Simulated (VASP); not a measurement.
# SrAl2H2 (P-3m1) in VASP: notebook

The runs below take SrAl2H2 through relaxation of cell and atoms, with PBEsol.

All numbers are computed with VASP 6.6.1; they aren't measurements. Logs are shortened: lines on timing, memory, paths and dates and some standing lists are left out, and cuts for length are marked.

## 1. The cell of the first run

It takes space group P-3m1 (No. 164, trigonal). The conventional cell has a = 4.525 Å, b = 4.525 Å, c = 4.721 Å, α = 90.00°, β = 90.00°, γ = 120.00°. Sr (site symmetry -3m) has 6 H at 2.65 Å and 6 Al at 3.39 Å within 3.5 Å. Within 2.3 Å of Al (site symmetry 3m) lie 1 H at 1.71 Å. Within 2.3 Å of H (site symmetry 3m) lie 1 Al at 1.71 Å.

## 2. Relaxation of cell and atoms, PBEsol, target pressure 10 GPa, at which the enthalpy is minimised

INCAR

```
PREC = Accurate
ENCUT = 600
EDIFF = 1E-6
ISMEAR = -1
SIGMA = 0.15
LREAL = F
LASPH = T
NELM = 80
ALGO = Normal
ISIF = 3
LWAVE = F
LCHARG = F
GGA = PS
IBRION = 2
NSW = 80
EDIFFG = -0.01
PSTRESS = 100.0
```

KPOINTS

```
regular mesh
0
Gamma
  5 5 4
```

POSCAR

```
SrAl2H2
1.0
    4.5253000000      0.0000000000      0.0000000000
   -2.2626500000      3.9190250000      0.0000000000
    0.0000000000      0.0000000000      4.7214000000
Sr Al H
1 2 2
Direct
    0.0000000000      0.0000000000      0.0000000000
    0.3333333333      0.6666666667      0.4589000000
    0.6666666667      0.3333333333      0.5411000000
    0.3333333333      0.6666666667      0.0976000000
    0.6666666667      0.3333333333      0.9024000000
```

Potentials or basis: VASP PAW PBE potentials, release 64 (Sr_sv, Al, H).

Launch:

```console
$ cat potpaw_PBE.64/Sr_sv/POTCAR potpaw_PBE.64/Al/POTCAR potpaw_PBE.64/H/POTCAR > POTCAR
$ mpirun -np 1 vasp_std > vasp.out
```

OUTCAR:

```text
PREC = Accurate
   ENCUT = 600
   EDIFF = 1E-6
   ISMEAR = -1
   LREAL = F
   LASPH = T
   NELM = 80
   ISIF = 3
   GGA = PS
   IBRION = 2
   NSW = 80
   EDIFFG = -0.01
   PSTRESS = 100.0

 ion  position               nearest neighbor table
   1  0.000  0.000  0.000-   4 2.65   5 2.65   5 2.65   4 2.65   5 2.65   4 2.65   2 3.39   3 3.39
                             2 3.39   3 3.39   3 3.39   2 3.39   3 3.65   2 3.65   3 3.65   2 3.65
   2  0.333  0.667  0.459-   4 1.71   3 2.64   3 2.64   3 2.64   1 3.39   1 3.39   1 3.39   1 3.65
                             1 3.65   1 3.65
   3  0.667  0.333  0.541-   5 1.71   2 2.64   2 2.64   2 2.64   1 3.39   1 3.39   1 3.39   1 3.65
                             1 3.65   1 3.65
   4  0.333  0.667  0.098-   2 1.71   1 2.65   1 2.65   1 2.65
   5  0.667  0.333  0.902-   3 1.71   1 2.65   1 2.65   1 2.65

  LATTYP: Found a hexagonal cell.
 ALAT       =     4.5253000000
 C/A-ratio  =     1.0433341436

  Lattice vectors:

 A1 = (   4.5253000000,   0.0000000000,   0.0000000000)
 A2 = (  -2.2626500000,   3.9190250000,   0.0000000000)
 A3 = (   0.0000000000,   0.0000000000,   4.7214000000)

Analysis of symmetry for initial positions (statically):
=====================================================================
 Subroutine PRICEL returns:
 Original cell was already a primitive cell.

 Routine SETGRP: Setting up the symmetry group for a
 hexagonal supercell.

 Subroutine GETGRP returns: Found 12 space group operations
 (whereof 12 operations were pure point group operations)
 out of a pool of 24 trial point group operations.

The static configuration has the point symmetry D_3d.

Analysis of symmetry for dynamics (positions and initial velocities):
=====================================================================
 Subroutine PRICEL returns:
 Original cell was already a primitive cell.

 Routine SETGRP: Setting up the symmetry group for a
 hexagonal supercell.

 Subroutine GETGRP returns: Found 12 space group operations
 (whereof 12 operations were pure point group operations)
 out of a pool of 24 trial point group operations.

The dynamic configuration has the point symmetry D_3d.

 Subroutine INISYM returns: Found 12 space group operations
 (whereof 12 operations are pure point group operations),
 and found     1 'primitive' translations

----------------------------------------------------------------------------------------

                                     Primitive cell

  volume of cell :      83.7329

  direct lattice vectors                    reciprocal lattice vectors
     4.525300000  0.000000000  0.000000000     0.220979825  0.127582753  0.000000000
    -2.262650000  3.919025000  0.000000000     0.000000000  0.255165507  0.000000000
     0.000000000  0.000000000  4.721400000     0.000000000  0.000000000  0.211801584

  length of vectors
     4.525300000  4.525300208  4.721400000     0.255165518  0.255165507  0.211801584

  position of ions in fractional coordinates (direct lattice)
     0.000000000  0.000000000  0.000000000
     0.333333333  0.666666667  0.458900000
     0.666666667  0.333333333  0.541100000
     0.333333333  0.666666667  0.097600000
     0.666666667  0.333333333  0.902400000

  ion indices of the primitive-cell ions
   primitive index   ion index
                 1           1
                 2           2
                 3           3
                 4           4
                 5           5

----------------------------------------------------------------------------------------

 KPOINTS: regular mesh

Automatic generation of k-mesh.
 Grid dimensions read from file:
 generate k-points for:    5    5    4

 Generating k-lattice:

  Cartesian coordinates                     Fractional coordinates (reciprocal lattice)
     0.044195965  0.025516551  0.000000000     0.200000000 -0.000000000  0.000000000
     0.000000000  0.051033101  0.000000000     0.000000000  0.200000000  0.000000000
     0.000000000  0.000000000  0.052950396     0.000000000  0.000000000  0.250000000

  Length of vectors
     0.051033104  0.051033101  0.052950396

  Shift w.r.t. Gamma in fractional coordinates (k-lattice)
     0.000000000  0.000000000  0.000000000

 Subroutine IBZKPT returns following result:
 ===========================================

 Found     17 irreducible k-points:

 Following reciprocal coordinates:
            Coordinates               Weight
  0.000000  0.000000  0.000000      1.000000
  0.200000  0.000000  0.000000      6.000000
  0.400000  0.000000  0.000000      6.000000
  0.200000  0.200000  0.000000      6.000000
  0.400000  0.200000  0.000000      6.000000
  0.000000  0.000000  0.250000      2.000000
[... 9 lines left out ...]
  0.200000  0.200000  0.500000      6.000000
  0.400000  0.200000  0.500000      6.000000
   k-points           NKPTS =     17   k-points in BZ     NKDIM =     17   number of bands    NBANDS=     13
   number of dos      NEDOS =    301   number of ions     NIONS =      5
   total plane-waves  NPLWV =  51840
   dimension x,y,z NGX =    36 NGY =   36 NGZ =   40
   dimension x,y,z NGXF=    72 NGYF=   72 NGZF=   80
   ions per type =               1   2   2
   NGX,Y,Z   is equivalent  to a cutoff of  13.23, 13.23, 14.08 a.u.
   NGXF,Y,Z  is equivalent  to a cutoff of  26.45, 26.45, 28.17 a.u.
 SYSTEM =  unknown system
   PREC   = accura    normal or accurate (medium, high low for compatibility)
   ISTART =      0    job   : 0-new  1-cont  2-samecut
   ICHARG =      2    charge: 1-file 2-atom 10-const
   ISPIN  =      1    spin polarized calculation?
   LNONCOLLINEAR =      F non collinear calculations
   LSORBIT =      F    spin-orbit coupling
   LASPH  =      T    aspherical Exc in radial PAW
   ENCUT  =  600.0 eV  44.10 Ry    6.64 a.u.   9.04  9.04  9.43*2*pi/ulx,y,z
   NELM   =     80;   NELMIN=  2; NELMDL= -5     # of ELM steps
   EDIFF  = 0.1E-05   stopping-criterion for ELM
   LREAL  =      F    real-space projection
   EDIFFG = -.1E-01   stopping-criterion for IOM
   NSW    =     80    number of steps for IOM
   IBRION =      2    ionic relax: 0-MD 1-quasi-New 2-CG
   NFREE  =      1    steps in history (QN), initial steepest desc. (CG)
   ISIF   =      3    stress and relaxation
   ISYM   =      2    0-nonsym 1-usesym 2-fastsym
   POTIM  = 0.5000    time-step for ionic-motion
   TEBEG  =    0.0;   TEEND  =   0.0 temperature during run
   PSTRESS=  100.0 pullay stress
   NELECT =      18.0000    total number of electrons
   NUPDOWN=      -1.0000    fix difference up-down
   EMIN   =  10.00;   EMAX   =-10.00  energy-range for DOS
   EFERMI =   0.00;   METHOD = LEGACY
   ISMEAR =    -1;   SIGMA  =   0.15  broadening in eV -4-tet -1-fermi 0-gaus
   EFERMI_NEDOS =   21; number of points for ismear=-14 and -15
   IALGO  =     38    algorithm
   IMIX   =      4    mixing-type and parameters
     AMIX     =   0.40;   BMIX     =  1.00
     AMIX_MAG =   1.60;   BMIX_MAG =  1.00
  volume/ion in A,a.u.               =      16.75       113.01
  Fermi-wavevector in a.u.,A,eV,Ry     =   0.980694  1.853243 13.085554  0.961761
  Thomas-Fermi vector in A             =   2.111644
   LORBIT       =      0    0 simple, 1 ext, 2 COOP (PROOUT), +10 PAW based schemes
   GGA     = PS    functional components
   LHFCALC =     F    Hartree Fock is set to
   AEXX    =    0.0000 exact exchange contribution
   IVDW    =     0    specifies the selected vdW correction
   LEPSILON=     F    determine dielectric tensor
   LRPA    =     F    only Hartree local field effects (RPA)
 conjugate gradient relaxation of ions
 non-spin polarized calculation
  energy-cutoff  :      600.00
  volume of cell :       83.73
 maximum number of plane-waves:      2821
   NGX = 19   NGY = 19   NGZ = 19

--------------------------------------- Ionic step        1  -------------------------------------------

 number of electron      17.9999999 magnetization

 Free energy of the ion-electron system (eV)
  ---------------------------------------------------
  ext. energy  EPLUGINS =         0.00000000
  ---------------------------------------------------
  free energy    TOTEN  =       -18.13734608 eV

  energy without entropy =      -18.10109463  energy(sigma->0) =      -18.11922035

------------------------ aborting loop because EDIFF is reached ----------------------------------------

  FORCE on cell =-STRESS in cart. coord.  units (eV):
  Direction    XX          YY          ZZ          XY          YZ          ZX
  --------------------------------------------------------------------------------------
  -------------------------------------------------------------------------------------
  Total       -0.7441313     -0.7441314     -0.4629489     -0.0000000      0.0000000      0.0000000
  in kB      -14.2384900    -14.2384918     -8.8582407     -0.0000000      0.0000000      0.0000000
  external PRESSURE =    -112.4450742 kB  Pullay stress =     100.0000000 kB
[... 106 lines left out ...]
  energy  without entropy=      -17.8089590317  energy(sigma->0) =      -17.82668356

  enthalpy is  TOTEN    =       -13.4271999142 eV   P V=        4.4172081648

 E-fermi :   4.9708     XC(G=0):  -9.9730

 val. band max:        4.9100979965   @ k =   0.4000   0.0000   0.0000
 cond. band min:       5.4331664228   @ k =   0.0000   0.0000   0.0000
 fundamental gap:      0.5230684263
 Fermi energy:         4.9707587446

 k-point     1 :       0.0000    0.0000    0.0000
  band No.  band energies     occupation
      1     -29.6626      2.00000
      2     -11.8063      2.00000
      3     -11.7394      2.00000
      4     -11.7394      2.00000
      5      -4.2610      2.00000
      6       1.5293      2.00000
      7       1.7880      2.00000
      8       4.4122      1.95284
      9       4.4122      1.95284
     10       5.4332      0.08765
     11       8.2359      0.00000
     12       8.2359      0.00000
     13       9.5413      0.00000
[... 242 lines left out ...]
  band No.  band energies     occupation
      1     -29.6421      2.00000
      2     -11.9774      2.00000
      3     -11.9039      2.00000
      4     -11.8444      2.00000
      5      -1.2270      2.00000
      6      -0.4488      2.00000
      7       0.7281      2.00000
      8       1.0668      2.00000
      9       3.1589      1.99999
     10       7.4304      0.00000
     11       8.4299      0.00000
     12      10.4765      0.00000
     13      10.6275      0.00000

[... ionic steps 4 to 18 ...]

--------------------------------------- Ionic step       19  -------------------------------------------

 number of electron      17.9999999 magnetization

------------------------ aborting loop because EDIFF is reached ----------------------------------------
[... 77 lines left out ...]
--------------------------------------- Ionic step       21  -------------------------------------------

 number of electron      17.9999999 magnetization

 Free energy of the ion-electron system (eV)
  ---------------------------------------------------
  ext. energy  EPLUGINS =         0.00000000
  ---------------------------------------------------
  free energy    TOTEN  =       -17.76665817 eV

  energy without entropy =      -17.73319550  energy(sigma->0) =      -17.74992683

 E-fermi :   5.5897     XC(G=0): -10.1599

 val. band max:        5.1855824194   @ k =   0.2000   0.2000   0.0000
 cond. band min:       5.7250392226   @ k =   0.4000   0.0000   0.0000
 fundamental gap:      0.5394568032
 Fermi energy:         5.5896640183

 k-point     1 :       0.0000    0.0000    0.0000
  band No.  band energies     occupation
      1     -29.2681      2.00000
      2     -11.4142      2.00000
      3     -11.4142      2.00000
      4     -11.3093      2.00000
      5      -4.1679      2.00000
      6       1.7452      2.00000
      7       2.8251      2.00000
      8       4.1694      1.99985
      9       4.1694      1.99985
     10       6.0736      0.07640
     11       8.3690      0.00000
     12       8.3690      0.00000
     13      10.1857      0.00000
[... 290 lines left out ...]
  energy  without entropy=      -17.7331955000  energy(sigma->0) =      -17.74992683

  enthalpy is  TOTEN    =       -13.6304353534 eV   P V=        4.1362228157

 reached required accuracy - stopping structural energy minimisation
```

It took 2 min on 1 thread of Intel Xeon 6975P-C (Granite Rapids), shared host; peak memory 0.24 GiB.

What came out:

```yaml
Free_energy: -17.7667 eV
Relaxed_volume: 13.25 Å³/atom
Relaxed_cell: a = 4.412 Å, b = 4.412 Å, c = 3.932 Å, α = 90.00°, β = 90.00°, γ = 120.00°
Space_group_after_relaxing_to_0.1_Å: P-3m1 (No. 164)
Energy_change_on_relaxing_the_run_minimises_the_enthalpy: +74.1 meV/atom
Ionic_steps: 21
Pressure_after_relaxing: 10.0 GPa
Largest_force_after_relaxing: 0.009 eV/Å
Band_gap_on_the_k_mesh: zero (bands 9 and 10 overlap by 0.21 eV)
```

Forces on the atoms (eV/Å):
```
Sr   0.000  0.000  0.000
Al   0.000  0.000 -0.009
Al   0.000  0.000  0.009
H    0.000  0.000  0.006
H    0.000  0.000 -0.006
```

Step by step:
```tsv
step	energy change (eV)	largest force (eV/Å)	pressure (GPa)	volume (Å³)
1	0.0000	0.1924	-1.24	83.73
2	0.3246	0.7387	10.93	70.28
3	0.2929	0.7131	10.29	70.77
4	0.2835	0.3017	10.20	70.03
5	0.3138	0.2290	10.27	69.34
6	0.2883	0.1994	9.97	69.01
7	0.2797	0.1522	9.56	68.16
8	0.4559	0.5247	10.44	66.01
9	0.3247	0.3114	9.71	67.37
10	0.3085	0.2785	9.68	67.60
11	0.3304	0.1611	9.85	67.08
12	0.3618	0.1097	10.14	66.49
13	0.3746	0.1182	10.27	66.28
14	0.3798	0.1203	10.32	66.19
15	0.3641	0.0801	9.92	66.40
16	0.3520	0.0432	9.56	66.58
17	0.3816	0.0161	10.23	66.10
18	0.3730	0.0157	10.03	66.24
19	0.3725	0.0112	10.02	66.24
20	0.3725	0.0112	10.02	66.24
21	0.3707	0.0090	10.01	66.27
```

Final structure:
```
CELL_PARAMETERS angstrom
4.41162 0.00000 0.00000
-2.20581 3.82057 0.00000
0.00000 0.00000 3.93177
ATOMIC_POSITIONS crystal
Sr 0.00000 0.00000 0.00000
Al 0.33333 0.66667 0.48411
Al 0.66667 0.33333 0.51589
H 0.33333 0.66667 0.02727
H 0.66667 0.33333 0.97273
```

Caveat: the cell is relaxed towards a set pressure, so the run minimises the enthalpy, not the energy; the volume moved by over 15 % at a fixed basis, so the end points are rough; the PAW data sets were made with another functional, which shifts forces and pressure a little.

[end of part 1 of 3]
